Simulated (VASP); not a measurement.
# Ca3P2 (Pm-3m) in VASP: further runs, part 2 of 2

VASP 6.6.1.

## (3) Relaxation of cell and atoms, PBEsol, target pressure 10 GPa, at which the enthalpy is minimised

This run uses another cell than the first one, of 29.94 Å³/atom.

Input file INCAR:

```
PREC = Accurate ; ENCUT = 500
EDIFF = 1E-7 ; ISMEAR = 0
SIGMA = 0.01 ; LREAL = False
LASPH = True ; NELM = 120
ALGO = Normal ; ISIF = 3
LWAVE = False ; LCHARG = False
GGA = PS ; IBRION = 2
NSW = 50 ; EDIFFG = -0.03
PSTRESS = 100.0 ; GGA_COMPAT = False
NELMIN = 4
```

Input file KPOINTS:

```
regular mesh
0
Gamma
  4 4 4
```

Input file POSCAR:

```
Ca3P2
1.0
    5.3100000000      0.0000000000      0.0000000000
    0.0000000000      5.3100000000      0.0000000000
    0.0000000000      0.0000000000      5.3100000000
Ca P
3 2
Direct
    0.0000000000      0.5000000000      0.5000000000
    0.5000000000      0.0000000000      0.5000000000
    0.5000000000      0.5000000000      0.0000000000
    0.0000000000      0.0000000000      0.0000000000
    0.5000000000      0.5000000000      0.5000000000
```

Potentials or basis: VASP PAW PBE potentials, release 64 (Ca_sv, P).

Run with:

```console
> cat potpaw_PBE.64/Ca_sv/POTCAR potpaw_PBE.64/P/POTCAR > POTCAR
> mpirun -np 1 vasp_std > vasp.out
```

OUTCAR:

```text
PREC = Accurate
   ENCUT = 500
   EDIFF = 1E-7
   ISMEAR = 0
   LREAL = False
   LASPH = True
   NELM = 120
   ISIF = 3
   GGA = PS
   IBRION = 2
   NSW = 50
   EDIFFG = -0.03
   PSTRESS = 100.0
   NELMIN = 4

 ion  position               nearest neighbor table
   1  0.000  0.500  0.500-   5 2.65   5 2.65
   2  0.500  0.000  0.500-   5 2.65   5 2.65
   3  0.500  0.500  0.000-   5 2.65   5 2.65
   4  0.000  0.000  0.000-
   5  0.500  0.500  0.500-   1 2.65   2 2.65   3 2.65   3 2.65   2 2.65   1 2.65

  LATTYP: Found a simple cubic cell.
 ALAT       =     5.3100000000

  Lattice vectors:

 A1 = (   5.3100000000,   0.0000000000,   0.0000000000)
 A2 = (   0.0000000000,   5.3100000000,   0.0000000000)
 A3 = (   0.0000000000,   0.0000000000,   5.3100000000)

Analysis of symmetry for initial positions (statically):
=====================================================================
 Subroutine PRICEL returns:
 Original cell was already a primitive cell.

 Routine SETGRP: Setting up the symmetry group for a
 simple cubic supercell.

 Subroutine GETGRP returns: Found 48 space group operations
 (whereof 48 operations were pure point group operations)
 out of a pool of 48 trial point group operations.

The static configuration has the point symmetry O_h .

Analysis of symmetry for dynamics (positions and initial velocities):
=====================================================================
 Subroutine PRICEL returns:
 Original cell was already a primitive cell.

 Routine SETGRP: Setting up the symmetry group for a
 simple cubic supercell.

 Subroutine GETGRP returns: Found 48 space group operations
 (whereof 48 operations were pure point group operations)
 out of a pool of 48 trial point group operations.

The dynamic configuration has the point symmetry O_h .

 Subroutine INISYM returns: Found 48 space group operations
 (whereof 48 operations are pure point group operations),
 and found     1 'primitive' translations

----------------------------------------------------------------------------------------

                                     Primitive cell

  volume of cell :     149.7213

  direct lattice vectors                    reciprocal lattice vectors
[... 83 lines left out ...]
   NFREE  =      1    steps in history (QN), initial steepest desc. (CG)
   ISIF   =      3    stress and relaxation
   ISYM   =      2    0-nonsym 1-usesym 2-fastsym
   POTIM  = 0.5000    time-step for ionic-motion
   TEBEG  =    0.0;   TEEND  =   0.0 temperature during run
   PSTRESS=  100.0 pullay stress
   NELECT =      40.0000    total number of electrons
   NUPDOWN=      -1.0000    fix difference up-down
   EMIN   =  10.00;   EMAX   =-10.00  energy-range for DOS
   EFERMI =   0.00;   METHOD = LEGACY
   ISMEAR =     0;   SIGMA  =   0.01  broadening in eV -4-tet -1-fermi 0-gaus
   EFERMI_NEDOS =   21; number of points for ismear=-14 and -15
   IALGO  =     38    algorithm
   IMIX   =      4    mixing-type and parameters
     AMIX     =   0.40;   BMIX     =  1.00
     AMIX_MAG =   1.60;   BMIX_MAG =  1.00
  volume/ion in A,a.u.               =      29.94       202.07
  Fermi-wavevector in a.u.,A,eV,Ry     =   1.054388  1.992504 15.126050  1.111733
  Thomas-Fermi vector in A             =   2.189546
   LORBIT       =      0    0 simple, 1 ext, 2 COOP (PROOUT), +10 PAW based schemes
   GGA     = PS    functional components
   LHFCALC =     F    Hartree Fock is set to
   AEXX    =    0.0000 exact exchange contribution
   IVDW    =     0    specifies the selected vdW correction
   LEPSILON=     F    determine dielectric tensor
   LRPA    =     F    only Hartree local field effects (RPA)
 conjugate gradient relaxation of ions
 non-spin polarized calculation
 Gauss-broadening in eV      SIGMA  =   0.01
  energy-cutoff  :      500.00
  volume of cell :      149.72
 maximum number of plane-waves:      3840
 NGX is ok and might be reduce to    40
   NGX = 19   NGY = 19   NGZ = 19

--------------------------------------- Ionic step        1  -------------------------------------------

 number of electron      39.9999980 magnetization

 Free energy of the ion-electron system (eV)
  ---------------------------------------------------
  ext. energy  EPLUGINS =         0.00000000
  ---------------------------------------------------
  free energy    TOTEN  =       -21.54952540 eV

  energy without entropy =      -21.54952540  energy(sigma->0) =      -21.54952540

 E-fermi :   2.6292     XC(G=0):  -8.5283

 val. band max:        2.5815069710   @ k =   0.0000   0.0000   0.0000
 cond. band min:       2.8619196671   @ k =   0.0000   0.0000   0.0000
 fundamental gap:      0.2804126960
 Fermi energy:         2.6291680720

 k-point     1 :       0.0000    0.0000    0.0000
  band No.  band energies     occupation
      1     -38.3259      2.00000
      2     -38.2984      2.00000
      3     -38.2984      2.00000
      4     -19.5150      2.00000
      5     -19.5150      2.00000
      6     -19.5150      2.00000
[... 340 lines left out ...]
--------------------------------------- Ionic step        3  -------------------------------------------

 number of electron      40.0000002 magnetization

 Free energy of the ion-electron system (eV)
  ---------------------------------------------------
  ext. energy  EPLUGINS =         0.00000000
  ---------------------------------------------------
  free energy    TOTEN  =       -20.96566584 eV

  energy without entropy =      -20.96566584  energy(sigma->0) =      -20.96566584

 E-fermi :   4.0306     XC(G=0):  -9.3150

 val. band max:        3.8905325558   @ k =   0.0000   0.0000   0.0000
 cond. band min:       4.5873743033   @ k =   0.0000   0.0000   0.0000
 fundamental gap:      0.6968417475
 Fermi energy:         4.0305840203

 k-point     1 :       0.0000    0.0000    0.0000
  band No.  band energies     occupation
      1     -36.5213      2.00000
      2     -36.4507      2.00000
      3     -36.4507      2.00000
      4     -17.8871      2.00000
      5     -17.8871      2.00000
      6     -17.8871      2.00000
[... 295 lines left out ...]
  energy  without entropy=      -20.9656658393  energy(sigma->0) =      -20.96566584

  enthalpy is  TOTEN    =       -13.3540148102 eV   P V=        7.6116510292

 reached required accuracy - stopping structural energy minimisation
```

OSZICAR:

```text
N       E                     dE             d eps       ncg     rms          rms(c)
DAV:   1     0.346075542660E+03    0.34608E+03   -0.19062E+04   480   0.146E+03
DAV:   2     0.470159955946E+00   -0.34561E+03   -0.34399E+03   544   0.412E+02
DAV:   3    -0.215013473128E+02   -0.21972E+02   -0.21938E+02   808   0.811E+01
[... 40 lines left out ...]
DAV:   9    -0.209656674954E+02   -0.15604E-04   -0.11412E-04   688   0.882E-02    0.166E-02
DAV:  10    -0.209656650406E+02    0.24547E-05   -0.17921E-05   680   0.171E-02    0.540E-03
DAV:  11    -0.209656654060E+02   -0.36538E-06   -0.95131E-07   608   0.666E-03    0.333E-03
DAV:  12    -0.209656657553E+02   -0.34929E-06   -0.94869E-08   312   0.299E-03    0.115E-03
DAV:  13    -0.209656658393E+02   -0.84054E-07   -0.76121E-08   264   0.200E-03
   3 F= -.13354015E+02 E0= -.13354015E+02  d E =-.114935E+01
```

CONTCAR:

```text
Ca3P2
   1.00000000000000
     4.9590271248626143    0.0000000000000000    0.0000000000000000
     0.0000000000000000    4.9590271248626143   -0.0000000000000000
     0.0000000000000000    0.0000000000000000    4.9590271248626143
  Ca              P
     3     2
Direct
     0.0000000000000000    0.5000000000000000    0.5000000000000000
     0.5000000000000000    0.0000000000000000    0.5000000000000000
     0.5000000000000000    0.5000000000000000    0.0000000000000000
     0.0000000000000000    0.0000000000000000    0.0000000000000000
     0.5000000000000000    0.5000000000000000    0.5000000000000000

  0.00000000E+00  0.00000000E+00  0.00000000E+00
  0.00000000E+00  0.00000000E+00  0.00000000E+00
  0.00000000E+00  0.00000000E+00  0.00000000E+00
  0.00000000E+00  0.00000000E+00  0.00000000E+00
  0.00000000E+00  0.00000000E+00  0.00000000E+00
```

It took 3.6 min on 1 thread of Intel Xeon (Emerald Rapids), shared host; peak memory 0.26 GiB.

What came out:

- Free energy: -20.9657 eV
- Relaxed volume: 24.39 Å³/atom
- Relaxed cell: a = 4.959 Å, b = 4.959 Å, c = 4.959 Å, α = 90.00°, β = 90.00°, γ = 90.00°
- Space group after relaxing (to 0.1 Å): Pm-3m (No. 221)
- Energy change on relaxing (the run minimises the enthalpy): +116.8 meV/atom
- Ionic steps: 3
- Pressure after relaxing: 9.9 GPa
- Band gap on the k mesh: 0.70 eV

Step by step:
| step | energy change (eV) | largest force (eV/Å) | pressure (GPa) | volume (Å³) |
| --- | --- | --- | --- | --- |
| 1 | 0.0000 | 0.0000 | -1.40 | 149.72 |
| 2 | 1.8803 | 0.0000 | 21.10 | 108.14 |
| 3 | 0.5839 | 0.0000 | 9.89 | 121.95 |

Final structure:
```
Ca P
1.0
     4.95903    0.00000    0.00000
     0.00000    4.95903    0.00000
     0.00000    0.00000    4.95903
Ca P
3 2
Cartesian
  0.0000 2.4795 2.4795
  2.4795 0.0000 2.4795
  2.4795 2.4795 0.0000
  0.0000 0.0000 0.0000
  2.4795 2.4795 2.4795
```

Caveat: the cell is relaxed towards a set pressure, so the run minimises the enthalpy, not the energy; the volume moved by over 15 % at a fixed basis, so the end points are rough; semilocal functionals underestimate gaps, and a narrow one can read as zero; the PAW data sets were made with another functional, which shifts forces and pressure a little.
